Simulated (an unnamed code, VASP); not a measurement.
## ZrN in two plane-wave programs

One calculation is typed for both programs; each brings its own data sets. How far apart do they land? The cell is taken from a series of runs on this material, whose earlier steps may have relaxed, scaled, displaced or heated it; both programs get it as it stands.

Main program and level: unnamed code; plane waves, with VASP 6.6.1 beside it; BLYP with D3(BJ).

### Step 1. Starting point

Symmetry: Fm-3m, No. 225, cubic system. The conventional cell has a = 4.578 Å, b = 4.578 Å, c = 4.578 Å, α = 90.00°, β = 90.00°, γ = 90.00°. Nearest to Zr lie 6 N at 2.29 Å. Nearest to N lie 6 Zr at 2.29 Å. Farther neighbours and most contacts between anions are not listed.

### Step 2. The unnamed code: relaxation of cell and atoms, BLYP with D3(BJ)

The unnamed code runs on its default PAW (the set named soft_2) files.

The relaxed volume is the usual yardstick between codes: in a stiff, nearly cubic crystal its relative difference is about their pressure difference at one cell divided by the bulk modulus.

input.yaml

```yaml
crystal:
  lattice:
    - [0.0, 2.289, 2.289]
    - [2.289, 0.0, 2.289]
    - [2.289, 2.289, 0.0]
  atoms:
    - { symbol: Zr, position: [0.5, 0.5, 0.5] }
    - { symbol: "N", position: [0.0, 0.0, 0.0] }
kpoints:
  mp_grid: { grid: [14, 14, 14] }
hamiltonian:
  xc: blyp
  dispersion: d3bj
scf:
  occupations: { method: gaussian, width: 0.1 }
output:
  forces: true
  stress: true
  eigenvalues: true
relax:
  adjacent_minimum: "off"
  f_tol: 0.005
  max_steps: 60
  cell: { stress_tol: 0.03 }
```

Started as:

```bash
$ dft run input.yaml --threads 4 --pin off --max-ram 8192MiB --backend cpu --events-out ev --progress --plain --runs-dir out
```

Numbers of over 12 decimals in the logs are rounded to 6 here.

The log of the run:

```text
Engine: dft, x86_64-unknown-linux-gnu
Pseudopotentials: kind: paw
Pseudopotential: Zr, paw, valence charge 12, recommended cutoff 420 eV (normal), Zr.paw
Pseudopotential: N, paw, valence charge 5, recommended cutoff 420 eV (normal), N.paw
Functional definition: BLYP
  parameter beta = 0.0042
  parameter a = 0.04918
  parameter b = 0.132
  parameter c = 0.2533
  parameter d = 0.349
  exchange = b88_x(beta = beta)
  correlation = lyp_c(a = a, b = b, c = c, d = d)
Crystal: 2 atoms, lattice volume = 23.987 Å³
Basis set: ecut = 420 eV, 459 PW (Γ), exchange–correlation on 48×48×48 points (8 copies of the dense FFT grid, shifted against one another)
Bands: 13, of which v1, the nominal top of the filled ones, is band 9 counted from 1 (8 counted from 0)
Symmetry: 48 space group operations
Space group: Fm-3m (ITA 225), of the structure as read, at distance tolerance 2.9e-5 Å
k-points: 104 of 2744
Non-local potential: Zr, projectors of the file, l = 0: 3, l = 1: 2, l = 2: 2, l = 3: 2
Non-local potential: N, projectors of the file, l = 0: 2, l = 1: 2, l = 2: 1
PAW form: soft (Blöchl's): semilocal exchange-correlation on the pseudo side does not see the compensation charge
PAW frozen core: Zr, regenerated for the run's functional, and the local potential with it (the file was generated under x = pbe(κ = 0.804, μ = 0.219515), c = pbe(β = 0.066725))
PAW frozen core: N, regenerated for the run's functional, and the local potential with it (the file was generated under x = pbe(κ = 0.804, μ = 0.219515), c = pbe(β = 0.066725))
PAW one-centre angular grid: Zr, 590 points (default); XC on 64 Gauss nodes
PAW one-centre angular grid: N, 110 points (default); XC on 64 Gauss nodes
Initial density: superposition of atomic densities (neutral atoms: chi_scale 0, normalization atom), corrected by the library's trained network
Initial wavefunctions: pseudopotential atomic-orbital guess
Functional: x = b88, c = lyp
SCF iter   1: F=—  HF=-4587.344245 eV  |F-HF|=—  |Δ(HF+E_count)|=         —  Δρ=2.69e-2  dr2=1.72e-1  ethr=1.77e-3  ⟨swp⟩=5.0  Hψ=6589  notcnv=0
preconditioner: auto → none  [metal: Δε(μ)=0.056 eV  Ē_g=18.971 eV  σ=0.100 eV  W_gap=0.30  n_scr=8 (ndim 8)  ℏωp=29.4 eV  f_vac=0.000  D(μ)=0.89/eV (n_scr^D=8)  sad-step TF]
SCF iter   2: F=—  HF=-4587.314509 eV  |F-HF|=—  |Δ(HF+E_count)|=   2.97e-2  Δρ=1.43e-2  dr2=5.52e-2  ethr=1.01e-3  ⟨swp⟩=1.8  Hψ=2355  notcnv=0  defer=33
SCF iter   3: F=—  HF=-4587.301785 eV  |F-HF|=—  |Δ(HF+E_count)|=   1.27e-2  Δρ=9.54e-4  dr2=1.43e-4  ethr=3.25e-4  ⟨swp⟩=2.0  Hψ=2041  notcnv=0  defer=33
SCF iter   4: F=—  HF=-4587.301779 eV  |F-HF|=—  |Δ(HF+E_count)|=   5.71e-6  Δρ=7.54e-5  dr2=1.31e-6  ethr=8.40e-7  ⟨swp⟩=2.2  Hψ=1791  notcnv=0  defer=33
SCF iter   5: F=—  HF=-4587.301787 eV  |F-HF|=—  |Δ(HF+E_count)|=   7.48e-6  Δρ=1.48e-5  dr2=1.39e-8  ethr=7.70e-9  ⟨swp⟩=2.6  Hψ=2140  notcnv=0  defer=33
SCF iter   6: F=-4587.301787 eV  HF=-4587.301787 eV  |F-HF|=3.17e-10  |Δ(HF+E_count)|=   5.64e-8  Δρ=1.93e-6  dr2=5.88e-10  ethr=8.19e-11  ⟨swp⟩=3.3  Hψ=5235  notcnv=0
SCF 1 converged in 6 iterations: F = -4587.301787 eV  dr2 = 5.88e-10
  greatest PAW one-centre occupation: 0.996 electrons in one spin orbital (limit 2), on the Zr atom at site 0 (counted from 0), in its partial waves of l = 0
relax step   1: F+E_penalty+E_count = -4587.30178673 eV  Δ(F+E_penalty+E_count) = +0.000e0 eV  max|allowed force component| = 6.995e-29 eV/Å  Δτ_max = 0.0000 Å  P = -2.556 GPa  Ω = 23.987 Å³  (6 SCF iters, dr2 threshold 1.00e-7 eV, accepted)
[...]
relax step   4: F+E_penalty+E_count = -4587.30371700 eV  Δ(F+E_penalty+E_count) = +6.534e-4 eV  max|allowed force component| = 9.795e-30 eV/Å  Δτ_max = 0.0000 Å  P = -0.067 GPa  Ω = 23.753 Å³  stress off target by 6.74e-2 GPa  SCF on the basis re-selected at this cell (its energy is not comparable with the rows above)  (9 SCF iters)
[...]
relax step   5: F+E_penalty+E_count = -4587.30373584 eV  Δ(F+E_penalty+E_count) = -1.884e-5 eV  max|allowed force component| = 1.295e-29 eV/Å  Δτ_max = 0.0000 Å  P = -0.001 GPa  Ω = 23.747 Å³  energy of the carried Pulay correction = +1.755e-5 eV  (6 SCF iters, dr2 threshold 1.14e-8 eV, accepted)
[...]
relax step   6: F+E_penalty+E_count = -4587.30370978 eV  Δ(F+E_penalty+E_count) = +2.605e-5 eV  max|allowed force component| = 1.435e-29 eV/Å  Δτ_max = 0.0000 Å  P = -0.002 GPa  Ω = 23.747 Å³  stress off target by 1.66e-3 GPa  SCF on the basis re-selected at this cell (its energy is not comparable with the rows above)  (8 SCF iters)
basis re-selected at this cell: Δ(F+E_penalty+E_count) = +2.605e-5 eV, ΔP = -0.001 GPa vs the last step (what re-selecting the basis moved, of the pressure what is left beyond the Pulay correction that the steps carried, after the strain that the cell walked since its last selection, with what the two solves' SCF thresholds leave and, on support functions, any second-order correction that the steps lacked; it is no m [...]
SCF converged after 8 iterations
Free energy (F): -4587.303710 eV
Harris-Foulkes:  -4587.303710 eV  (|F-HF|=0.00e0)
Internal energy: -4587.298689 eV  (E = F + TS)
E sigma→0 (E₀):  -4587.301199 eV
Entropy (-TS):   -0.005021 eV (-2.510 meV/atom)
Fermi energy:    18.498679 eV
--- Per-component energies (eV) ---
  E_band       = -13.896721
  E_kinetic    = 470.879227
  E_local      = -619.742235  (includes V_loc(G=0)·N_el)
  E_nonlocal   = 124.605196
  E_hartree    = 188.034497
  E_xc         = -221.354628
  E_vxc        = -266.674812  (∫ρ·V_xc dr)
  E_paw        = -3098.764586  (= ΣΔE_a)
  E_vpaw       = -99.033209  (= ΣTr[D̂ρ^β])
  E_aug_tail   = 0.000120  (compensation charges beyond the density's cutoff)
  E_ewald      = -1429.035311
  E_disp       = -2.004209  (pairwise vdW)
  E_core_change = 0.083242  (= ΣΔE_core)
  E_smearing   = -0.005021  (= −TS)
  E_closure    = 0.000000  (closes the sum)
  Σ components = -4587.303710   (vs F -4587.303710, Δ=0.00e0)
--- Forces (eV/Å), atoms counted from 1 ---
  atom   1  Zr     0.00000000    -0.00000000    -0.00000000
  atom   2  N     -0.00000000     0.00000000    -0.00000000
  max |Σ_I F_I| component: 2.81e-29 eV/Å
--- Stress (GPa, compression-positive) ---
       -0.001660      -0.000000      -0.000000
       -0.000000      -0.001660      -0.000000
       -0.000000      -0.000000      -0.001660
  P = ⅓ Tr σ = -0.0017 GPa (-0.017 kbar)
--- Band table (eV; the first three rows and the last of 104) ---
  k-point 0: bands = [... 5 lower, 15.7410, 15.7410, 15.7410, 18.0531, 18.0531, 18.0531, 20.0507, 20.0507]
  k-point 1: bands = [... 5 lower, 15.3165, 15.4409, 15.4409, 18.2083, 18.2083, 18.2131, 20.4318, 20.4318]
  k-point 2: bands = [... 5 lower, 14.3912, 14.7968, 14.7968, 18.5171, 18.6036, 18.6036, 21.3720, 21.3720]
  k-point 103: bands = [... 5 lower, 13.0708, 13.7586, 13.7913, 18.7588, 20.2223, 22.9401, 23.1038, 24.3810]
--- Relaxed structure (4 steps of the walk, 4 accepted, 2 SCFs on fresh bases) ---
  F+E_penalty+E_count = -4587.30370978 eV   max|allowed force component| = 1.435e-29 eV/Å   (the final SCF, on the basis selected at the relaxed cell)
  cell:  # Å, volume = 23.7465 Å³
    - [0, 2.281339, 2.281339]
    - [2.281339, 0, 2.281339]
    - [2.281339, 2.281339, 0]
  atoms:
    - { symbol: Zr, position: [0.5, 0.5, 0.5] }
    - { symbol: N, position: [0, 0, 0] }
```

Elapsed: 6 s, on 4 threads of Intel Xeon Platinum 8488C (Sapphire Rapids), shared host; peak memory 0.39 GiB.

The column dr2 measures how far the density is from self-consistency, as an energy; F and HF (Harris–Foulkes) agree once it is small.

### Step 3. VASP: relaxation of cell and atoms, BLYP with D3(BJ)

The same cell, functional (in two slightly different forms), mesh and smearing now go to VASP, with its own data sets.

Lines of VASP's logs that name or quote its potential files are left out.

INCAR

```
SYSTEM = ZrN
PREC = Accurate
ENCUT = 600
EDIFF = 1E-07
NELM = 120
ISMEAR = 0
SIGMA = 0.1
LREAL = .FALSE.
ALGO = Normal
GGA = B5
ALDAX = 1
AGGAX = 1
AGGAC = 1
ALDAC = 0
IVDW = 12
VDW_S6 = 1
VDW_S8 = 2.6996
VDW_A1 = 0.4298
VDW_A2 = 4.2359
NBANDS = 14
LASPH = .TRUE.
LORBIT = 11
LWAVE = .FALSE.
LCHARG = .FALSE.
ISIF = 3
IBRION = 2
NSW = 80
EDIFFG = -0.005
GGA_COMPAT = .FALSE.
NELMIN = 4
```

POSCAR

```
ZrN
1.0
    0.0000000000      2.2890000000      2.2890000000
    2.2890000000      0.0000000000      2.2890000000
    2.2890000000      2.2890000000      0.0000000000
Zr N
1 1
Direct
    0.5000000000      0.5000000000      0.5000000000
    0.0000000000      0.0000000000      1.0000000000
```

KPOINTS

```
Automatic mesh
0
Gamma
14 14 14
0 0 0
```

PAW data sets: Zr_sv and N (PBE family, release 64).

Started as:

```bash
$ mpirun -np 1 vasp_std
```

The log of the run:

```text
[banner, memory and clock lines left out]
running    1 mpi-ranks, on    1 nodes
 distrk:  each k-point on    1 cores,    1 groups
 distr:  one band on    1 cores,    1 groups

 POSCAR found type information on POSCAR ZrN
 POSCAR found :  2 types and       2 ions
|                                                                             |
|               ----> ADVICE to this user running VASP <----                  |
|                                                                             |
|     You enforced a specific xc type in the INCAR file but a different       |
|     [... a line on the potential file left out ...]
|     I HOPE YOU KNOW WHAT YOU ARE DOING!                                     |
|                                                                             |

 LDA part: xc-table for (Slater(with rela. corr.)+VWN5), standard interpolation
 POSCAR, INCAR and KPOINTS ok, starting setup
 FFT: planning ... GRIDC
 FFT: planning ... GRID_SOFT
 FFT: planning ... GRID
 WAVECAR not read
 entering main loop
       N       E                     dE             d eps       ncg     rms          rms(c)
DAV:   1     0.125846880594E+03    0.12585E+03   -0.97348E+03  2920   0.133E+03
DAV:   2    -0.154026964202E+02   -0.14125E+03   -0.13319E+03  3664   0.353E+02
DAV:   3    -0.227594216888E+02   -0.73567E+01   -0.73040E+01  4782   0.740E+01
DAV:   4    -0.228543261601E+02   -0.94904E-01   -0.94857E-01  3440   0.601E+00
DAV:   5    -0.228554688181E+02   -0.11427E-02   -0.11426E-02  3894   0.540E-01    0.217E+01
DAV:   6    -0.188926789316E+02    0.39628E+01   -0.11259E+01  3344   0.324E+01    0.763E+00
DAV:   7    -0.187865203410E+02    0.10616E+00   -0.97440E-01  3448   0.880E+00    0.689E+00
DAV:   8    -0.187933622142E+02   -0.68419E-02   -0.36636E-01  3376   0.580E+00    0.529E+00
DAV:   9    -0.187636444661E+02    0.29718E-01   -0.10071E-01  3170   0.304E+00    0.888E-01
DAV:  10    -0.187641865964E+02   -0.54213E-03   -0.16958E-03  4070   0.477E-01    0.521E-01
DAV:  11    -0.187639751522E+02    0.21144E-03   -0.10363E-03  3170   0.312E-01    0.798E-02
DAV:  12    -0.187639703666E+02    0.47856E-05   -0.21284E-05  3736   0.408E-02    0.673E-03
DAV:  13    -0.187639700851E+02    0.28149E-06   -0.51866E-07  3592   0.662E-03    0.299E-03
DAV:  14    -0.187639701024E+02   -0.17225E-07   -0.36595E-08  2020   0.185E-03
   1 F= -.20746818E+02 E0= -.20744281E+02  d E =-.207468E+02
 curvature:   0.00 expect dE= 0.000E+00 dE for cont linesearch  0.000E+00
 trial: gam= 0.00000 g(F)=  0.491E-59 g(S)=  0.680E-02 ort = 0.000E+00 (trialstep = 0.100E+01)
 search vector abs. value=  0.680E-02
 bond charge predicted
       N       E                     dE             d eps       ncg     rms          rms(c)
DAV:   1    -0.187656947206E+02   -0.17246E-02   -0.17116E+00  3176   0.137E+01    0.297E+00
DAV:   2    -0.187210138243E+02    0.44681E-01   -0.97315E-02  3440   0.345E+00    0.860E-01
DAV:   3    -0.187123726862E+02    0.86411E-02   -0.50664E-02  4320   0.187E+00    0.409E-01
DAV:   4    -0.187133024853E+02   -0.92980E-03   -0.79920E-04  3668   0.299E-01    0.207E-01
DAV:   5    -0.187140608950E+02   -0.75841E-03   -0.10132E-03  3938   0.162E-01    0.694E-02
DAV:   6    -0.187141850616E+02   -0.12417E-03   -0.18516E-04  4776   0.833E-02    0.212E-02
DAV:   7    -0.187141851840E+02   -0.12235E-06   -0.37798E-06  3074   0.196E-02    0.928E-03
DAV:   8    -0.187141842733E+02    0.91064E-06   -0.16204E-06  4000   0.122E-02    0.254E-03
DAV:   9    -0.187141842752E+02   -0.19040E-08   -0.71497E-08  2076   0.290E-03
   2 F= -.20744101E+02 E0= -.20741609E+02  d E =0.271702E-02
 trial-energy change:    0.002717  1 .order    0.002777   -0.006804    0.012358
 step:   0.3594(harm=  0.3551)  dis= 0.00000  next Energy=   -20.748043 (dE=-0.123E-02)
 bond charge predicted
       N       E                     dE             d eps       ncg     rms          rms(c)
DAV:   1    -0.187691908759E+02   -0.55007E-01   -0.69801E-01  3074   0.879E+00    0.186E+00
DAV:   2    -0.187513948199E+02    0.17796E-01   -0.42193E-02  3500   0.225E+00    0.559E-01
DAV:   3    -0.187477442577E+02    0.36506E-02   -0.20923E-02  4326   0.120E+00    0.256E-01
DAV:   4    -0.187481024674E+02   -0.35821E-03   -0.31318E-04  3698   0.193E-01    0.128E-01
DAV:   5    -0.187484178789E+02   -0.31541E-03   -0.42667E-04  3894   0.105E-01    0.413E-02
DAV:   6    -0.187484593116E+02   -0.41433E-04   -0.60933E-05  4782   0.488E-02    0.140E-02
DAV:   7    -0.187484600625E+02   -0.75088E-06   -0.13961E-06  3158   0.118E-02    0.685E-03
DAV:   8    -0.187484602089E+02   -0.14638E-06   -0.55006E-07  3206   0.821E-03    0.113E-03
DAV:   9    -0.187484601907E+02    0.18184E-07   -0.26043E-08  1750   0.181E-03
   3 F= -.20748050E+02 E0= -.20745529E+02  d E =-.123172E-02
 curvature:  -0.18 expect dE=-0.543E-07 dE for cont linesearch -0.543E-07
 trial: gam=-0.00666 g(F)=  0.156E-59 g(S)=  0.306E-06 ort = 0.456E-04 (trialstep = 0.872E+00)
 search vector abs. value=  0.114E-09
 reached required accuracy - stopping structural energy minimisation
```

OUTCAR, selected parts (step 3):

```text
ion  position               nearest neighbor table
   1  0.500  0.500  0.500-   2 2.29   2 2.29   2 2.29   2 2.29   2 2.29   2 2.29
   2  0.000  0.000  0.000-   1 2.29   1 2.29   1 2.29   1 2.29   1 2.29   1 2.29

  LATTYP: Found a face centered cubic cell.
 ALAT       =     4.5780000000

 Subroutine GETGRP returns: Found 48 space group operations
 (whereof 48 operations were pure point group operations)

The static configuration has the point symmetry O_h .

 Found    104 irreducible k-points:

   k-points           NKPTS =    104   k-points in BZ     NKDIM =    104   number of bands    NBANDS=     14

   dimension x,y,z NGX =    28 NGY =   28 NGZ =   28
   dimension x,y,z NGXF=    56 NGYF=   56 NGZF=   56

   ENCUT  =  600.0 eV  44.10 Ry    6.64 a.u.   6.47  6.47  6.47*2*pi/ulx,y,z

   NELECT =      17.0000    total number of electrons

 k-points in reciprocal lattice and weights: Automatic mesh
   0.00000000  0.00000000  0.00000000       0.000
   0.07142857  0.00000000  0.00000000       0.003
   0.14285714  0.00000000  0.00000000       0.003
   0.21428571  0.00000000  0.00000000       0.003
   0.28571429  0.00000000  0.00000000       0.003
   0.35714286  0.00000000  0.00000000       0.003
   0.42857143  0.00000000  0.00000000       0.003
   0.50000000  0.00000000  0.00000000       0.001
   0.07142857  0.07142857  0.00000000       0.002
[...]
-0.28571429  0.42857143  0.21428571       0.009
  -0.28571429  0.50000000  0.21428571       0.004

 Edisp (eV)   -2.02992

 average (electrostatic) potential at core
       1 -71.9803       2 -56.9652

 E-fermi :  12.6816

 k-point     1 :       0.0000    0.0000    0.0000
  band No.  band energies     occupation
    ...
      7       9.9330      2.00000
      8       9.9330      2.00000
      9      12.2337      2.00000
     10      12.2337      2.00000
     11      12.2337      2.00000
     12      14.2263      0.00000
     13      14.2263      0.00000
     14      15.9405      0.00000

 k-point     2 :       0.0714    0.0000    0.0000
  band No.  band energies     occupation
    ...
      7       9.6336      2.00000
      8       9.6336      2.00000
      9      12.3888      1.99997
     10      12.3888      1.99997
     11      12.3943      1.99995
     12      14.6073      0.00000
     13      14.6073      0.00000
     14      16.2310      0.00000

 k-point     3 :       0.1429    0.0000    0.0000
  band No.  band energies     occupation
    ...
      5      -3.2116      2.00000
      6       8.5893      2.00000
      7       8.9903      2.00000
      8       8.9903      2.00000
      9      12.6997      0.79811
     10      12.7836      0.14932
     11      12.7836      0.14932
     12      15.5468      0.00000
     13      15.5468      0.00000
     14      16.9651      0.00000

 Edisp (eV)   -1.99959

  Total      -0.00206    -0.00206    -0.00206    -0.00000     0.00000     0.00000
  in kB      -0.13846    -0.13846    -0.13846    -0.00000     0.00000     0.00000
  external pressure =       -0.14 kB  Pullay stress =        0.00 kB

  energy-cutoff  :      600.00
  volume of cell :       23.80
      direct lattice vectors                 reciprocal lattice vectors
     0.000000000  2.282915204  2.282915204    -0.219018209  0.219018209  0.219018209
     2.282915204 -0.000000000  2.282915204     0.219018209 -0.219018209  0.219018209
     2.282915204  2.282915204  0.000000000     0.219018209  0.219018209 -0.219018209

 POSITION                                       TOTAL-FORCE (eV/Angst)
 -----------------------------------------------------------------------------------
      2.28292      2.28292      2.28292         0.000000      0.000000      0.000000
      0.00000      0.00000      0.00000        -0.000000     -0.000000     -0.000000
 -----------------------------------------------------------------------------------
    total drift:                                0.000000      0.000000      0.000000

  FREE ENERGIE OF THE ION-ELECTRON SYSTEM (eV)
  ---------------------------------------------------
  free  energy   TOTEN  =       -20.7480495787 eV

  energy  without entropy=      -20.7430079504  energy(sigma->0) =      -20.74552876

 reached required accuracy - stopping structural energy minimisation

 total charge
# of ion       s       p       d       tot
------------------------------------------
    1        2.161   6.033   1.706   9.901
    2        1.240   2.512   0.000   3.752
--------------------------------------------------
tot          3.401   8.545   1.706  13.653

[... 3 further parts left out ...]
```

CONTCAR:

```
ZrN
   1.00000000000000
     0.0000000000000000    2.2829152042755299    2.2829152042755299
     2.2829152042755299   -0.0000000000000000    2.2829152042755299
     2.2829152042755299    2.2829152042755299    0.0000000000000000
  Zr              N
     1     1
Direct
     0.5000000000000000    0.5000000000000000    0.5000000000000000
     0.0000000000000000    0.0000000000000000    0.0000000000000000
```

### Step 4. Side by side

Known differences besides the potentials themselves: the cutoff is 420 eV in the unnamed code and 600 eV in VASP; the unnamed code makes its cores anew for this functional, VASP keeps those of its PBE data sets; VASP's log shows a relativistic correction to its local exchange, the unnamed code's none; the unnamed code adds a Pulay correction to the stress that steers its cell, VASP none. Total energies have different zeros and are not compared.

The two programs side by side:

| quantity | unnamed code | VASP | difference |
| --- | --- | --- | --- |
| volume (Å³) | 23.75 | 23.80 | -0.21 % |
| edge a after relaxation, in the typed setting (Å) | 3.226 | 3.228 | -0.07 % |

### Step 5. Results

```
difference in volume (relaxation of cell and atoms, BLYP with D3(BJ)) : -0.21 %
```

In words: The difference in volume is -0.21 % (relaxation of cell and atoms, BLYP with D3(BJ)), within the 1.2 % picked in this series as the mark of a large difference, as far as the stopping tolerances let one tell. How closely two codes agree says nothing of how well the functional describes the real material.

[Lines on the potential files, build, host, timing and source positions are cut from VASP's logs without a mark.]

[Logs are printed without paths, hosts, clocks, repeated set-up lines and the standing remarks that a program may print on its own settings, such as how far it seeks lower states.]

[Hosts, paths, dates, database ids (printed as entryN), source tags and the programs' standing remarks are cut or masked in the printed files.]

[VASP runs that did not converge can be left out without a line of their own.]
